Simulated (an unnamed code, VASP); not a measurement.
# Al2CoO4 (Fd-3m) in two plane-wave programs, part 2 of 2

Aim: how closely do two programs agree when they are given the same cell, functional and k mesh? The cell is taken from a series of runs on this material, whose earlier steps may have relaxed, scaled, displaced or heated it; both programs get it as it stands.

VASP 6.6.1 and the unnamed code.

So far: Set-up; the unnamed code: relaxation of cell and atoms, PBEsol, DFT+U.

## 3. VASP: relaxation of cell and atoms, PBEsol, DFT+U

Level of this step: PBEsol, DFT+U (Co d 4 eV), spin-polarised from an antiferromagnetic start; plane waves and PAW (Al, Co, O) (VASP).

The same cell, functional and mesh now go to VASP, with its own data sets.

Lines of VASP's logs that name or quote its potential files are left out.

Contents of INCAR:

```
SYSTEM = Al2CoO4
PREC = Accurate
ENCUT = 600
EDIFF = 1E-07
NELM = 200
ISMEAR = 0
SIGMA = 0.01
LREAL = .FALSE.
ALGO = Normal
GGA = PS
NBANDS = 60
ISPIN = 2
MAGMOM = -0 -0 -0 -0 2.45 -2.45 -0.04 0.04 -0.04 -0.04 0.04 0.04 -0.04 0.04
LDAU = .TRUE.
LDAUTYPE = 2
LDAUL = -1 2 -1
LDAUU = 0 4 0
LDAUJ = 0 0 0
LDAUPRINT = 1
LASPH = .TRUE.
LMAXMIX = 4
LORBIT = 11
LWAVE = .FALSE.
LCHARG = .FALSE.
ISIF = 3
NUPDOWN = 0
IBRION = 2
NSW = 80
EDIFFG = -0.005
GGA_COMPAT = .FALSE.
NELMIN = 4
KPAR = 4
```

Contents of POSCAR:

```
Al2CoO4
1.0
    0.0000000000      4.0402040000      4.0402040000
    4.0402040000      0.0000000000      4.0402040000
    4.0402040000      4.0402040000      0.0000000000
Al Co O
4 2 8
Direct
    0.1249999381      0.6249999381      0.1249996905
    0.6249999381      0.1249999381      0.1249996905
    0.1249999381      0.1249999381      0.6249996905
    0.1249999381      0.1249999381      0.1249996905
    0.4999999381      0.4999999381      0.4999996905
    0.7499999381      0.7499999381      0.7499996905
    0.8894717940      0.3315843704      0.8894715464
    0.3605280822      0.3605280822      0.3605278346
    0.8894717940      0.8894717940      0.3315841228
    0.3315843704      0.8894717940      0.8894715464
    0.9184155058      0.3605280822      0.3605278346
    0.3605280822      0.3605280822      0.9184152582
    0.8894717940      0.8894717940      0.8894715464
    0.3605280822      0.9184155058      0.3605278346
```

Contents of KPOINTS:

```
Automatic mesh
0
Gamma
6 6 6
0 0 0
```

PAW data sets: Al, Co and O (PBE family, release 64).

Started as:

```bash
> mpirun -np 4 vasp_std
```

Numbers of over 12 decimals in the logs are rounded to 6 here.

The log of the run:

```text
[banner, memory and clock lines left out]
running    4 mpi-ranks, on    1 nodes
 distrk:  each k-point on    1 cores,    4 groups
 distr:  one band on    1 cores,    1 groups

 POSCAR found type information on POSCAR AlCoO
 POSCAR found :  3 types and      14 ions
|                                                                             |
|               ----> ADVICE to this user running VASP <----                  |
|                                                                             |
|     You enforced a specific xc type in the INCAR file but a different       |
|     [... a line on the potential file left out ...]
|     I HOPE YOU KNOW WHAT YOU ARE DOING!                                     |
|                                                                             |

 LDA part: xc-table for (Slater+PW92), standard interpolation
 POSCAR, INCAR and KPOINTS ok, starting setup
 FFT: planning ... GRIDC
 FFT: planning ... GRID_SOFT
 FFT: planning ... GRID
 WAVECAR not read
 entering main loop
       N       E                     dE             d eps       ncg     rms          rms(c)
DAV:   1     0.838173679246E+03    0.83817E+03   -0.38102E+04  3840   0.152E+03
DAV:   2     0.126394171331E+01   -0.83691E+03   -0.75081E+03  4008   0.399E+02
DAV:   3    -0.111054665542E+03   -0.11232E+03   -0.10816E+03  4388   0.158E+02
DAV:   4    -0.115260534481E+03   -0.42059E+01   -0.41340E+01  4904   0.324E+01
DAV:   5    -0.115369193411E+03   -0.10866E+00   -0.10834E+00  4816   0.529E+00    0.298E+01
DAV:   6    -0.105344712158E+03    0.10024E+02   -0.72425E+01  5760   0.743E+01    0.361E+01
DAV:   7    -0.104403113471E+03    0.94160E+00   -0.14963E+01  4892   0.596E+01    0.157E+01
DAV:   8    -0.104768966317E+03   -0.36585E+00   -0.27219E+00  5064   0.960E+00    0.765E+00
DAV:   9    -0.104874969119E+03   -0.10600E+00   -0.14458E-01  5400   0.488E+00    0.266E+00
DAV:  10    -0.104907734045E+03   -0.32765E-01   -0.83365E-02  6000   0.290E+00    0.452E-01
DAV:  11    -0.104910482934E+03   -0.27489E-02   -0.21308E-02  4960   0.112E+00    0.264E-01
DAV:  12    -0.104911314643E+03   -0.83171E-03   -0.20681E-03  4960   0.333E-01    0.114E-01
DAV:  13    -0.104911451517E+03   -0.13687E-03   -0.29667E-04  4560   0.105E-01    0.509E-02
DAV:  14    -0.104911462090E+03   -0.10573E-04   -0.10695E-04  4528   0.487E-02    0.261E-02
DAV:  15    -0.104911467128E+03   -0.50381E-05   -0.90696E-06  5608   0.411E-02    0.100E-02
DAV:  16    -0.104911467178E+03   -0.50131E-07   -0.27480E-06  5432   0.116E-02    0.259E-03
DAV:  17    -0.104911467223E+03   -0.45161E-07   -0.38071E-07  4368   0.641E-03
   1 F= -.10491147E+03 E0= -.10491147E+03  d E =-.104911E+03  mag=     0.0000
[...]
2 F= -.10491258E+03 E0= -.10491258E+03  d E =-.111735E-02  mag=     0.0000
[...]
3 F= -.10492274E+03 E0= -.10492274E+03  d E =-.112773E-01  mag=    -0.0000
[...]
4 F= -.10492274E+03 E0= -.10492274E+03  d E =-.112740E-01  mag=    -0.0000
 curvature:  -0.25 expect dE=-0.534E-04 dE for cont linesearch -0.421E-05
 ZBRENT: accuracy reached
 trial: gam=-0.01458 g(F)=  0.136E-03 g(S)=  0.742E-04 ort = 0.857E-03 (trialstep = 0.900E+00)
 search vector abs. value=  0.195E-03
 bond charge predicted
       N       E                     dE             d eps       ncg     rms          rms(c)
DAV:   1    -0.104923228766E+03   -0.48753E-03   -0.26798E-02  3888   0.904E-01    0.163E-01
DAV:   2    -0.104922831699E+03    0.39707E-03   -0.16320E-03  4592   0.237E-01    0.852E-02
DAV:   3    -0.104922818995E+03    0.12704E-04   -0.10808E-04  4808   0.571E-02    0.506E-02
DAV:   4    -0.104922814733E+03    0.42621E-05   -0.76832E-06  5024   0.206E-02    0.262E-02
DAV:   5    -0.104922813269E+03    0.14630E-05   -0.38377E-06  4664   0.108E-02    0.436E-03
DAV:   6    -0.104922813305E+03   -0.35418E-07   -0.97026E-07  4888   0.769E-03
   5 F= -.10492281E+03 E0= -.10492281E+03  d E =-.721214E-04  mag=    -0.0000
 trial-energy change:   -0.000072  1 .order   -0.000072   -0.000178    0.000033
 step:   0.7577(harm=  0.7577)  dis= 0.00031  next Energy=  -104.922816 (dE=-0.749E-04)
 reached required accuracy - stopping structural energy minimisation
```

OUTCAR, selected parts (step 3):

```text
ion  position               nearest neighbor table
   1  0.125  0.625  0.125-  13 1.91  12 1.91  11 1.91   8 1.91  10 1.91   9 1.91   4 2.86   3 2.86
                             2 2.86   3 2.86   4 2.86   2 2.86
   2  0.625  0.125  0.125-  13 1.91  12 1.91  14 1.91   8 1.91   9 1.91   7 1.91   4 2.86   3 2.86
                             1 2.86   1 2.86   3 2.86   4 2.86
   3  0.125  0.125  0.625-  13 1.91  11 1.91  14 1.91   8 1.91  10 1.91   7 1.91   4 2.86   1 2.86
                             2 2.86   4 2.86   1 2.86   2 2.86
   4  0.125  0.125  0.125-   7 1.91   9 1.91  10 1.91  11 1.91  14 1.91  12 1.91   1 2.86   2 2.86
                             3 2.86   3 2.86   1 2.86   2 2.86
   5  0.500  0.500  0.500-   8 1.95  12 1.95  11 1.95  14 1.95
   6  0.750  0.750  0.750-   7 1.95   9 1.95  10 1.95  13 1.95
   7  0.889  0.332  0.889-   4 1.91   3 1.91   2 1.91   6 1.95
   8  0.361  0.361  0.361-   1 1.91   2 1.91   3 1.91   5 1.95
   9  0.889  0.889  0.332-   4 1.91   2 1.91   1 1.91   6 1.95
  10  0.332  0.889  0.889-   4 1.91   3 1.91   1 1.91   6 1.95
  11  0.918  0.361  0.361-   1 1.91   3 1.91   4 1.91   5 1.95
  12  0.361  0.361  0.918-   1 1.91   2 1.91   4 1.91   5 1.95
  13  0.889  0.889  0.889-   1 1.91   2 1.91   3 1.91   6 1.95
  14  0.361  0.918  0.361-   2 1.91   3 1.91   4 1.91   5 1.95

  LATTYP: Found a face centered cubic cell.
 ALAT       =     8.0804080000

 Subroutine GETGRP returns: Found 48 space group operations
 (whereof 24 operations were pure point group operations)

The static configuration has the point symmetry T_d .
 The point group associated with its full space group is O_h .

 Found     16 irreducible k-points:

   k-points           NKPTS =     16   k-points in BZ     NKDIM =     16   number of bands    NBANDS=     60

   dimension x,y,z NGX =    48 NGY =   48 NGZ =   48
   dimension x,y,z NGXF=    96 NGYF=   96 NGZF=   96

   ENCUT  =  600.0 eV  44.10 Ry    6.64 a.u.  11.41 11.41 11.41*2*pi/ulx,y,z

   NELECT =      78.0000    total number of electrons

 k-points in reciprocal lattice and weights: Automatic mesh
   0.00000000  0.00000000  0.00000000       0.005
   0.16666667  0.00000000  0.00000000       0.037
   0.33333333  0.00000000  0.00000000       0.037
   0.50000000  0.00000000  0.00000000       0.019
   0.16666667  0.16666667  0.00000000       0.028
   0.33333333  0.16666667  0.00000000       0.111
   0.50000000  0.16666667  0.00000000       0.111
  -0.33333333  0.16666667  0.00000000       0.111
  -0.16666667  0.16666667  0.00000000       0.056
[...]
-0.33333333  0.33333333  0.16666667       0.111
  -0.33333333  0.50000000  0.16666667       0.056

atom =   5  type =  2  l = 2

 onsite density matrix

spin component  1

  0.9932 -0.0000  0.0000  0.0000  0.0000
 -0.0000  0.9932  0.0000  0.0000 -0.0000
  0.0000  0.0000  0.9718  0.0000  0.0000
  0.0000  0.0000  0.0000  0.9932  0.0000
  0.0000 -0.0000  0.0000  0.0000  0.9718

spin component  2

  0.1141  0.0000  0.0000  0.0000 -0.0000
  0.0000  0.1141  0.0000 -0.0000  0.0000
  0.0000  0.0000  0.9661  0.0000  0.0000
  0.0000 -0.0000  0.0000  0.1141 -0.0000
 -0.0000  0.0000  0.0000 -0.0000  0.9661

 occupancies and eigenvectors

  o =  0.1141  v =  0.0000  0.0000  0.0000  0.0000  0.0000  1.0000  0.0000  0.0000  0.0000  0.0000      0.0000  0.0000  0.0000  0.0000  0.0000  0.0000  0.0000  0.0000  0.0000  0.0000
  o =  0.1141  v =  0.0000  0.0000  0.0000  0.0000  0.0000  0.0000  0.9986 -0.0000  0.0521  0.0000      0.0000  0.0000  0.0000  0.0000  0.0000  0.0000  0.0000  0.0000  0.0000  0.0000
  o =  0.1141  v =  0.0000  0.0000  0.0000  0.0000  0.0000  0.0000 -0.0521 -0.0000  0.9986  0.0000      0.0000  0.0000  0.0000  0.0000  0.0000  0.0000  0.0000  0.0000  0.0000  0.0000
  o =  0.9661  v =  0.0000  0.0000  0.0000  0.0000  0.0000  0.0000 -0.0000 -0.8111 -0.0000  0.5849      0.0000  0.0000  0.0000  0.0000  0.0000  0.0000  0.0000  0.0000  0.0000  0.0000
  o =  0.9661  v =  0.0000  0.0000  0.0000  0.0000  0.0000  0.0000  0.0000  0.5849  0.0000  0.8111      0.0000  0.0000  0.0000  0.0000  0.0000  0.0000  0.0000  0.0000  0.0000  0.0000
  o =  0.9718  v =  0.0000  0.0000 -0.1212 -0.0000  0.9926  0.0000  0.0000  0.0000  0.0000  0.0000      0.0000  0.0000  0.0000  0.0000  0.0000  0.0000  0.0000  0.0000  0.0000  0.0000
  o =  0.9718  v =  0.0000 -0.0000 -0.9926 -0.0000 -0.1212  0.0000  0.0000  0.0000  0.0000  0.0000      0.0000  0.0000  0.0000  0.0000  0.0000  0.0000  0.0000  0.0000  0.0000  0.0000
  o =  0.9932  v =  1.0000  0.0000  0.0000  0.0000  0.0000  0.0000  0.0000  0.0000  0.0000  0.0000      0.0000  0.0000  0.0000  0.0000  0.0000  0.0000  0.0000  0.0000  0.0000  0.0000
[...]
o =  0.9932  v =  0.0000  0.0000  0.0000  0.0000  0.0000  0.0000  0.3237 -0.0000  0.9462  0.0000      0.0000  0.0000  0.0000  0.0000  0.0000  0.0000  0.0000  0.0000  0.0000  0.0000

 average (electrostatic) potential at core
       1 -72.0161       2 -72.0161       3 -72.0161       4 -72.0161       5 -81.2826
       6 -81.2826       7 -68.0451       8 -68.0451       9 -68.0451      10 -68.0451
      11 -68.0451      12 -68.0451      13 -68.0451      14 -68.0451

 E-fermi :   6.0160

 spin component 1
 k-point     1 :       0.0000    0.0000    0.0000
  band No.  band energies     occupation
    ...
     35       5.4188      1.00000
     36       5.4194      1.00000
     37       5.5341      1.00000
     38       5.5341      1.00000
     39       5.5341      1.00000
     40       9.7942      0.00000
     41       9.7946      0.00000
     42       9.7948      0.00000
     43       9.8265      0.00000
     44      13.6926      0.00000
    ...

 k-point     2 :       0.1667    0.0000    0.0000
  band No.  band energies     occupation
    ...
     35       5.1738      1.00000
     36       5.4533      1.00000
     37       5.4537      1.00000
     38       5.5430      1.00000
     39       5.5432      1.00000
     40       9.6951      0.00000
     41       9.8159      0.00000
     42       9.8163      0.00000
     43      10.2925      0.00000
     44      13.4505      0.00000
    ...

 k-point     3 :       0.3333    0.0000    0.0000
  band No.  band energies     occupation
    ...
     35       4.4992      1.00000
     36       5.4161      1.00000
     37       5.4162      1.00000
     38       5.6095      1.00000
     39       5.6100      1.00000
     40       9.5422      0.00000
     41       9.8488      0.00000
     42       9.8492      0.00000
     43      11.2869      0.00000
     44      13.0438      0.00000
    ...

 k-point     4 :       0.5000    0.0000    0.0000
  band No.  band energies     occupation
    ...
     35       4.5576      1.00000
     36       5.3725      1.00000
     37       5.3725      1.00000
     38       5.6450      1.00000
     39       5.6455      1.00000
     40       9.4758      0.00000
     41       9.8610      0.00000
     42       9.8614      0.00000
     43      12.1915      0.00000
     44      12.4372      0.00000
    ...

 k-point     5 :       0.1667    0.1667    0.0000
  band No.  band energies     occupation
    ...
     35       5.1419      1.00000
     36       5.4314      1.00000
     37       5.4631      1.00000
     38       5.4631      1.00000
     39       5.5820      1.00000
     40       9.7158      0.00000
     41       9.7980      0.00000
     42       9.7984      0.00000
     43      10.4377      0.00000
     44      13.7727      0.00000
    ...

 k-point     6 :       0.3333    0.1667    0.0000
  band No.  band energies     occupation
    ...
     35       4.6792      1.00000
     36       5.3423      1.00000
     37       5.3783      1.00000
     38       5.5062      1.00000
     39       5.6871      1.00000
     40       9.6100      0.00000
     41       9.8104      0.00000
     42       9.8156      0.00000
     43      11.2357      0.00000
     44      13.4804      0.00000
    ...

  Total        0.0398389      0.0398389      0.0398389     -0.0000000      0.0000000     -0.0000000
  in kB        0.4812622      0.4812622      0.4812622     -0.0000000      0.0000000     -0.0000000
  external PRESSURE =       0.4812622 kB  Pullay stress =       0.0000000 kB

  energy-cutoff  :      600.00
  volume of cell :      132.63
      direct lattice vectors                 reciprocal lattice vectors
    -0.000000000  4.047642984  4.047642984    -0.123528681  0.123528681  0.123528681
     4.047642984  0.000000000  4.047642984     0.123528681 -0.123528681  0.123528681
     4.047642984  4.047642984 -0.000000000     0.123528681  0.123528681 -0.123528681

 POSITION                                       TOTAL-FORCE (eV/Angst)
 -----------------------------------------------------------------------------------
      3.03573      1.01191      3.03573        -0.000000     -0.000000     -0.000000
      1.01191      3.03573      3.03573        -0.000000     -0.000000     -0.000000
      3.03573      3.03573      1.01191        -0.000000     -0.000000     -0.000000
      1.01191      1.01191      1.01191        -0.000000     -0.000000     -0.000000
      4.04764      4.04764      4.04764        -0.000000     -0.000000     -0.000000
      6.07146      6.07146      6.07146        -0.000000     -0.000000     -0.000000
      4.94655      7.19637      4.94655         0.000529     -0.000529      0.000529
      2.92273      2.92273      2.92273         0.000529      0.000529      0.000529
      4.94655      4.94655      7.19637         0.000529      0.000529     -0.000529
      7.19637      4.94655      4.94655        -0.000529      0.000529      0.000529
      2.92273      5.17255      5.17255         0.000529     -0.000529     -0.000529
      5.17255      5.17255      2.92273        -0.000529     -0.000529      0.000529
      7.19637      7.19637      7.19637        -0.000529     -0.000529     -0.000529
      5.17255      2.92273      5.17255        -0.000529      0.000529     -0.000529
 -----------------------------------------------------------------------------------
    total drift:                                0.006488      0.006488      0.000323

  FREE ENERGIE OF THE ION-ELECTRON SYSTEM (eV)
  ---------------------------------------------------
  free  energy   TOTEN  =      -104.9228133049 eV

  energy  without entropy=     -104.9228133049  energy(sigma->0) =     -104.92281330

 reached required accuracy - stopping structural energy minimisation

 total charge
# of ion       s       p       d       tot
------------------------------------------
    1        0.314   0.401   0.000   0.714
    2        0.314   0.401   0.000   0.714
    3        0.314   0.401   0.000   0.714
    4        0.314   0.401   0.000   0.714
    5        0.359   0.458   7.171   7.987
    6        0.359   0.458   7.171   7.987
    7        1.539   3.585   0.000   5.124
    8        1.539   3.585   0.000   5.124
    9        1.539   3.585   0.000   5.124
   10        1.539   3.585   0.000   5.124
   11        1.539   3.585   0.000   5.124
   12        1.539   3.585   0.000   5.124
   13        1.539   3.585   0.000   5.124
   14        1.539   3.585   0.000   5.124
--------------------------------------------------
tot         14.283  31.198  14.341  59.822

 magnetization (x)
# of ion       s       p       d       tot
------------------------------------------
    1        0.000   0.000   0.000   0.000
    2        0.000   0.000   0.000   0.000
    3        0.000   0.000   0.000   0.000
    4        0.000   0.000   0.000   0.000
    5        0.016   0.051   2.646   2.713
    6       -0.016  -0.051  -2.646  -2.713
    7       -0.003  -0.036   0.000  -0.039
    8        0.003   0.036   0.000   0.039
    9       -0.003  -0.036   0.000  -0.039
   10       -0.003  -0.036   0.000  -0.039
   11        0.003   0.036   0.000   0.039
   12        0.003   0.036   0.000   0.039
   13       -0.003  -0.036   0.000  -0.039
   14        0.003   0.036   0.000   0.039
--------------------------------------------------
tot         -0.000   0.000   0.000   0.000

[... 6 further parts left out ...]
```

CONTCAR:

```
Al2CoO4
   1.00000000000000
    -0.0000000000000000    4.0476429839137804    4.0476429839137804
     4.0476429839137804    0.0000000000000000    4.0476429839137804
     4.0476429839137804    4.0476429839137804   -0.0000000000000000
  Al              Co              O
     4     2     8
Direct
     0.1249999380999967    0.6249999380999967    0.1249996904999975
     0.6249999380999967    0.1249999380999967    0.1249996904999975
     0.1249999380999967    0.1249999380999967    0.6249996904999975
     0.1249999380999967    0.1249999380999967    0.1249996904999975
     0.4999999380999967    0.4999999380999967    0.4999996904999975
     0.7499999380999967    0.7499999380999967    0.7499996904999975
     0.8889585122024348    0.3331242157927033    0.8889582646024357
     0.3610413639975655    0.3610413639975655    0.3610411163975663
     0.8889585122024348    0.8889585122024348    0.3331239681927041
     0.3331242157927033    0.8889585122024348    0.8889582646024357
     0.9168756604072971    0.3610413639975655    0.3610411163975663
     0.3610413639975655    0.3610413639975655    0.9168754128072979
     0.8889585122024348    0.8889585122024348    0.8889582646024357
     0.3610413639975655    0.9168756604072971    0.3610411163975663
```

The magnetic state follows from one typed start and may not be the lowest. The run keeps the 48 symmetry operations of its start, so it cannot find a distortion of lower symmetry.

## 4. Side by side

Known differences besides the potentials themselves: VASP starts from the moments at which the unnamed code ended; U acts on the PAW sphere in VASP and on atomic orbitals in the unnamed code, so only states and trends compare; fixed occupations in the unnamed code, narrow Gaussian smearing in VASP; the data sets hold 94 valence electrons in the unnamed code (on its PAW soft_1 files) and 78 in VASP; the cutoff is 420 eV in the unnamed code and 600 eV in VASP; the unnamed code makes its cores anew for this functional, VASP keeps those of its PBE data sets; site moments are counted in spheres of each program's own size. Total energies have different zeros and are not compared.

Compared:

| quantity | unnamed code | VASP | difference |
| --- | --- | --- | --- |
| volume (Å³) | 133.47 | 132.63 | +0.64 % |
| edge a after relaxation, in the typed setting (Å) | 5.736 | 5.724 | +0.21 % |
| moment on Co6 (μB) | -2.45 | -2.71 | +0.26 |
| moment on Co5 (μB) | 2.45 | 2.71 | -0.26 |

## 5. Outcome

| Item | Value |
| --- | --- |
| difference in volume (relaxation of cell and atoms, PBEsol, DFT+U) | 0.64 % |

In words: The difference in volume is 0.64 % (relaxation of cell and atoms, PBEsol, DFT+U). The data sets hold unlike numbers of valence electrons (94 in the unnamed code and 78 in VASP), so part of the differences may come from the potentials. How closely two codes agree says nothing of how well the functional describes the real material.

[Lines on the potential files, build, host, timing and source positions are cut from VASP's logs without a mark.]

[Logs are printed without paths, hosts, clocks, repeated set-up lines and the standing remarks that a program may print on its own settings, such as how far it seeks lower states.]

[Hosts, paths, dates, database ids (printed as entryN), source tags and the programs' standing remarks are cut or masked in the printed files.]

[VASP runs that did not converge can be left out without a line of their own.]
